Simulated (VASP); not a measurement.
# YPd3 (Pm-3m) in VASP: single point with r2SCAN

Aim: the single point of YPd3 with r2SCAN.

All numbers are computed with VASP 6.6.1; they aren't measurements. Logs are shortened: lines on timing, memory, paths and dates and some standing lists are left out, and cuts for length are marked.

## 1. The cell of the first run

Symmetry: Pm-3m, No. 221, cubic system. The conventional cell has a = 4.053 Å, b = 4.053 Å, c = 4.053 Å, α = 90.00°, β = 90.00°, γ = 90.00°. Within 3.8 Å of Y (site symmetry m-3m) lie 12 Pd at 2.87 Å. Within 3.8 Å of Pd (site symmetry 4/mmm) lie 4 Y at 2.87 Å and 8 Pd at 2.87 Å.

## 2. Single point, r2SCAN

Contents of POSCAR:

```
YPd3
1.0
    4.0530140000      0.0000000000      0.0000000000
    0.0000000000      4.0530140000      0.0000000000
    0.0000000000      0.0000000000      4.0530140000
Y Pd
1 3
Direct
    0.0000000000      0.0000000000      0.0000000000
    0.0000000000      0.5000000000      0.5000000000
    0.5000000000      0.0000000000      0.5000000000
    0.5000000000      0.5000000000      0.0000000000
```

Contents of INCAR.step1:

```
SYSTEM = YPd3
ALGO = Normal
EDIFF = 1E-4
ENCUT = 520
GGA = PE
ISMEAR = -1
LASPH = .TRUE.
LCHARG = .FALSE.
LREAL = .FALSE.
LWAVE = .TRUE.
NBANDS = 28
NELM = 80
PREC = Accurate
SIGMA = 0.1
```

Contents of INCAR.step2:

```
SYSTEM = YPd3
ALGO = Normal
EDIFF = 1E-7
ENCUT = 520
ISIF = 2
ISMEAR = -1
ISTART = 1
LASPH = .TRUE.
LCHARG = .FALSE.
LMIXTAU = .TRUE.
LREAL = .FALSE.
LWAVE = .FALSE.
METAGGA = R2SCAN
NBANDS = 28
NELM = 80
PREC = Accurate
SIGMA = 0.1
```

Contents of KPOINTS:

```
k-points
0
G
  8 8 8
  0 0 0
```

Potentials or basis: VASP PAW PBE potentials, release 64 (Y_sv, Pd).

The run is started by

```console
$ cat potpaw_PBE.64/Y_sv/POTCAR potpaw_PBE.64/Pd/POTCAR > POTCAR
$ cp INCAR.step1 INCAR
$ mpirun -np 1 vasp_std > vasp.out
$ cp INCAR.step2 INCAR
$ mpirun -np 1 vasp_std > vasp.out
```

OUTCAR:

```text
SYSTEM = YPd3
   EDIFF = 1E-7
   ENCUT = 520
   ISIF = 2
   ISMEAR = -1
   ISTART = 1
   LASPH = .TRUE.
   LREAL = .FALSE.
   METAGGA = R2SCAN
   NELM = 80
   PREC = Accurate

 ion  position               nearest neighbor table
   1  0.000  0.000  0.000-   2 2.87   3 2.87   4 2.87   2 2.87   3 2.87   2 2.87   4 2.87   2 2.87
                             3 2.87   4 2.87   3 2.87   4 2.87
   2  0.000  0.500  0.500-   1 2.87   3 2.87   4 2.87   1 2.87   4 2.87   1 2.87   3 2.87   1 2.87
                             3 2.87   4 2.87   4 2.87   3 2.87
   3  0.500  0.000  0.500-   1 2.87   2 2.87   4 2.87   1 2.87   4 2.87   2 2.87   4 2.87   4 2.87
                             1 2.87   2 2.87   1 2.87   2 2.87
   4  0.500  0.500  0.000-   1 2.87   2 2.87   3 2.87   2 2.87   3 2.87   1 2.87   3 2.87   3 2.87
                             1 2.87   2 2.87   2 2.87   1 2.87

  LATTYP: Found a simple cubic cell.
 ALAT       =     4.0530140000

  Lattice vectors:

 A1 = (   4.0530140000,   0.0000000000,   0.0000000000)
 A2 = (   0.0000000000,   4.0530140000,   0.0000000000)
 A3 = (   0.0000000000,   0.0000000000,   4.0530140000)

Analysis of symmetry for initial positions (statically):
=====================================================================
 Subroutine PRICEL returns:
 Original cell was already a primitive cell.

 Routine SETGRP: Setting up the symmetry group for a
 simple cubic supercell.

 Subroutine GETGRP returns: Found 48 space group operations
 (whereof 48 operations were pure point group operations)
 out of a pool of 48 trial point group operations.

The static configuration has the point symmetry O_h .

Analysis of symmetry for dynamics (positions and initial velocities):
=====================================================================
 Subroutine PRICEL returns:
 Original cell was already a primitive cell.

 Routine SETGRP: Setting up the symmetry group for a
 simple cubic supercell.

 Subroutine GETGRP returns: Found 48 space group operations
 (whereof 48 operations were pure point group operations)
 out of a pool of 48 trial point group operations.

The dynamic configuration has the point symmetry O_h .

 Subroutine INISYM returns: Found 48 space group operations
 (whereof 48 operations are pure point group operations),
 and found     1 'primitive' translations

----------------------------------------------------------------------------------------

                                     Primitive cell

  volume of cell :      66.5785

  direct lattice vectors                    reciprocal lattice vectors
     4.053014000  0.000000000  0.000000000     0.246729964  0.000000000  0.000000000
     0.000000000  4.053014000  0.000000000     0.000000000  0.246729964  0.000000000
     0.000000000  0.000000000  4.053014000     0.000000000  0.000000000  0.246729964

  length of vectors
     4.053014000  4.053014000  4.053014000     0.246729964  0.246729964  0.246729964

  position of ions in fractional coordinates (direct lattice)
     0.000000000  0.000000000  0.000000000
     0.000000000  0.500000000  0.500000000
     0.500000000  0.000000000  0.500000000
     0.500000000  0.500000000  0.000000000

  ion indices of the primitive-cell ions
   primitive index   ion index
                 1           1
                 2           2
                 3           3
                 4           4

----------------------------------------------------------------------------------------

 KPOINTS: k-points

Automatic generation of k-mesh.
 Grid dimensions read from file:
 generate k-points for:    8    8    8

 Generating k-lattice:

  Cartesian coordinates                     Fractional coordinates (reciprocal lattice)
     0.030841246  0.000000000  0.000000000     0.125000000  0.000000000  0.000000000
     0.000000000  0.030841246  0.000000000     0.000000000  0.125000000  0.000000000
     0.000000000  0.000000000  0.030841246     0.000000000  0.000000000  0.125000000

  Length of vectors
     0.030841246  0.030841246  0.030841246

  Shift w.r.t. Gamma in fractional coordinates (k-lattice)
     0.000000000  0.000000000  0.000000000

 Subroutine IBZKPT returns following result:
 ===========================================

 Found     35 irreducible k-points:

 Following reciprocal coordinates:
            Coordinates               Weight
  0.000000  0.000000  0.000000      1.000000
  0.125000  0.000000  0.000000      6.000000
  0.250000  0.000000  0.000000      6.000000
  0.375000  0.000000  0.000000      6.000000
  0.500000  0.000000  0.000000      3.000000
  0.125000  0.125000  0.000000     12.000000
[... 16 lines left out ...]
  0.375000  0.375000  0.125000     24.000000
  0.500000  0.375000  0.125000     24.000000
 [... further k-points ...]
   k-points           NKPTS =     35   k-points in BZ     NKDIM =     35   number of bands    NBANDS=     28
   number of dos      NEDOS =    301   number of ions     NIONS =      4
   total plane-waves  NPLWV =  27000
   dimension x,y,z NGX =    30 NGY =   30 NGZ =   30
   dimension x,y,z NGXF=    60 NGYF=   60 NGZF=   60
   ions per type =               1   3
   NGX,Y,Z   is equivalent  to a cutoff of  12.31, 12.31, 12.31 a.u.
   NGXF,Y,Z  is equivalent  to a cutoff of  24.61, 24.61, 24.61 a.u.
 SYSTEM =  YPd3
   PREC   = accura    normal or accurate (medium, high low for compatibility)
   ISTART =      1    job   : 0-new  1-cont  2-samecut
   ICHARG =      0    charge: 1-file 2-atom 10-const
   ISPIN  =      1    spin polarized calculation?
   LNONCOLLINEAR =      F non collinear calculations
   LSORBIT =      F    spin-orbit coupling
   LASPH  =      T    aspherical Exc in radial PAW
   ENCUT  =  520.0 eV  38.22 Ry    6.18 a.u.   7.54  7.54  7.54*2*pi/ulx,y,z
   NELM   =     80;   NELMIN=  2; NELMDL=  0     # of ELM steps
   EDIFF  = 0.1E-06   stopping-criterion for ELM
   LREAL  =      F    real-space projection
   EDIFFG = 0.1E-05   stopping-criterion for IOM
   NSW    =      0    number of steps for IOM
   IBRION =     -1    ionic relax: 0-MD 1-quasi-New 2-CG
   NFREE  =      0    steps in history (QN), initial steepest desc. (CG)
   ISIF   =      2    stress and relaxation
   ISYM   =      2    0-nonsym 1-usesym 2-fastsym
   POTIM  = 0.5000    time-step for ionic-motion
   TEBEG  =    0.0;   TEEND  =   0.0 temperature during run
   PSTRESS=    0.0 pullay stress
   NELECT =      41.0000    total number of electrons
   NUPDOWN=      -1.0000    fix difference up-down
   EMIN   =  10.00;   EMAX   =-10.00  energy-range for DOS
   EFERMI =   0.00;   METHOD = LEGACY
   ISMEAR =    -1;   SIGMA  =   0.10  broadening in eV -4-tet -1-fermi 0-gaus
   EFERMI_NEDOS =   21; number of points for ismear=-14 and -15
   IALGO  =     38    algorithm
   IMIX   =      4    mixing-type and parameters
     AMIX     =   0.40;   BMIX     =  1.00
     AMIX_MAG =   1.60;   BMIX_MAG =  1.00
  volume/ion in A,a.u.               =      16.64       112.32
  Fermi-wavevector in a.u.,A,eV,Ry     =   1.392808  2.632026 26.394145  1.939915
  Thomas-Fermi vector in A             =   2.516515
   LORBIT       =      0    0 simple, 1 ext, 2 COOP (PROOUT), +10 PAW based schemes
   METAGGA = R2SCAN    functional components
   LHFCALC =     F    Hartree Fock is set to
   AEXX    =    0.0000 exact exchange contribution
   IVDW    =     0    specifies the selected vdW correction
   LEPSILON=     F    determine dielectric tensor
   LRPA    =     F    only Hartree local field effects (RPA)
 non-spin polarized calculation
  energy-cutoff  :      520.00
  volume of cell :       66.58
 maximum number of plane-waves:      1856
   NGX = 15   NGY = 15   NGZ = 15

 number of electron      40.9999989 magnetization

 Free energy of the ion-electron system (eV)
  ---------------------------------------------------
  ext. energy  EPLUGINS =         0.00000000
  ---------------------------------------------------
  free energy    TOTEN  =       -92.70430774 eV

  energy without entropy =      -92.65333229  energy(sigma->0) =      -92.67882001

 E-fermi :   8.0538     XC(G=0): -13.3483

 val. band max:        7.9888009334   @ k =   0.5000   0.0000   0.0000
 cond. band min:       8.1784193645   @ k =   0.5000   0.3750   0.2500
 fundamental gap:      0.1896184311
 Fermi energy:         8.0538152975

 k-point     1 :       0.0000    0.0000    0.0000
  band No.  band energies     occupation
      1     -35.2129      2.00000
      2     -14.6095      2.00000
      3     -14.6095      2.00000
      4     -14.6095      2.00000
      5       1.5180      2.00000
      6       2.9149      2.00000
[... 20 lines left out ...]
     27      14.3399      0.00000
     28      14.3399      0.00000

 k-point     2 :       0.1250    0.0000    0.0000
  band No.  band energies     occupation
      1     -35.2116      2.00000
      2     -14.6328      2.00000
      3     -14.6119      2.00000
      4     -14.6119      2.00000
      5       1.7202      2.00000
      6       3.0284      2.00000
[... 20 lines left out ...]
     27      14.5650      0.00000
     28      14.5650      0.00000

 k-point     3 :       0.2500    0.0000    0.0000
  band No.  band energies     occupation
      1     -35.2086      2.00000
      2     -14.6886      2.00000
      3     -14.6178      2.00000
      4     -14.6178      2.00000
      5       2.2897      2.00000
      6       3.3194      2.00000
[... 20 lines left out ...]
     27      15.3993      0.00000
     28      15.3993      0.00000

 k-point     4 :       0.3750    0.0000    0.0000
  band No.  band energies     occupation
      1     -35.2056      2.00000
      2     -14.7435      2.00000
      3     -14.6237      2.00000
      4     -14.6237      2.00000
      5       3.0776      2.00000
      6       3.6564      2.00000
[... 578 lines left out ...]
     27      15.7276      0.00000
     28      15.9598      0.00000

 k-point    23 :       0.3750    0.3750    0.1250
  band No.  band energies     occupation
      1     -35.2008      2.00000
      2     -14.7224      2.00000
      3     -14.7091      2.00000
      4     -14.6450      2.00000
      5       3.7655      2.00000
      6       4.1447      2.00000
[... 20 lines left out ...]
     27      14.9622      0.00000
     28      15.5550      0.00000

 k-point    24 :       0.5000    0.3750    0.1250
  band No.  band energies     occupation
      1     -35.2001      2.00000
      2     -14.7304      2.00000
      3     -14.7117      2.00000
      4     -14.6464      2.00000
      5       3.9492      2.00000
      6       4.1022      2.00000
[... 20 lines left out ...]
     27      15.0509      0.00000
     28      15.1929      0.00000

 [... further k-points ...]
[... 5 lines left out ...]
  --------------------------------------------------------------------------------------
  -------------------------------------------------------------------------------------
  Total        2.1182214      2.1182214      2.1182214     -0.0000000     -0.0000000     -0.0000000
  in kB       50.9738722     50.9738722     50.9738722     -0.0000000     -0.0000000     -0.0000000
  external PRESSURE =      50.9738722 kB  Pullay stress =       0.0000000 kB

 VOLUME and BASIS-vectors are now :
 -----------------------------------------------------------------------------
  energy-cutoff  :      520.00
  volume of cell :       66.58
      direct lattice vectors                 reciprocal lattice vectors
     4.053014000  0.000000000  0.000000000     0.246729964  0.000000000  0.000000000
     0.000000000  4.053014000  0.000000000     0.000000000  0.246729964  0.000000000
     0.000000000  0.000000000  4.053014000     0.000000000  0.000000000  0.246729964

 POSITION                                       TOTAL-FORCE (eV/Angst)
 -----------------------------------------------------------------------------------
      0.00000      0.00000      0.00000         0.000000      0.000000      0.000000
      0.00000      2.02651      2.02651         0.000000      0.000000      0.000000
      2.02651      0.00000      2.02651         0.000000      0.000000      0.000000
      2.02651      2.02651      0.00000         0.000000      0.000000      0.000000
 -----------------------------------------------------------------------------------
    total drift:                                0.000000      0.000000     -0.000000

  FREE ENERGIE OF THE ION-ELECTRON SYSTEM (eV)
  ---------------------------------------------------
  free  energy   TOTEN  =       -92.7043077355 eV

  energy  without entropy=      -92.6533322906  energy(sigma->0) =      -92.67882001
```

It took 7.1 min on 1 thread of Intel Xeon Platinum 8259CL at 2.50GHz (Skylake/Cascade Lake), shared host; peak memory 0.22 GiB.

What came out:

```yaml
Free_energy: -92.7043 eV
Pressure: 5.1 GPa
```

Caveat: the PAW data sets were made with another functional, which shifts forces and pressure a little.
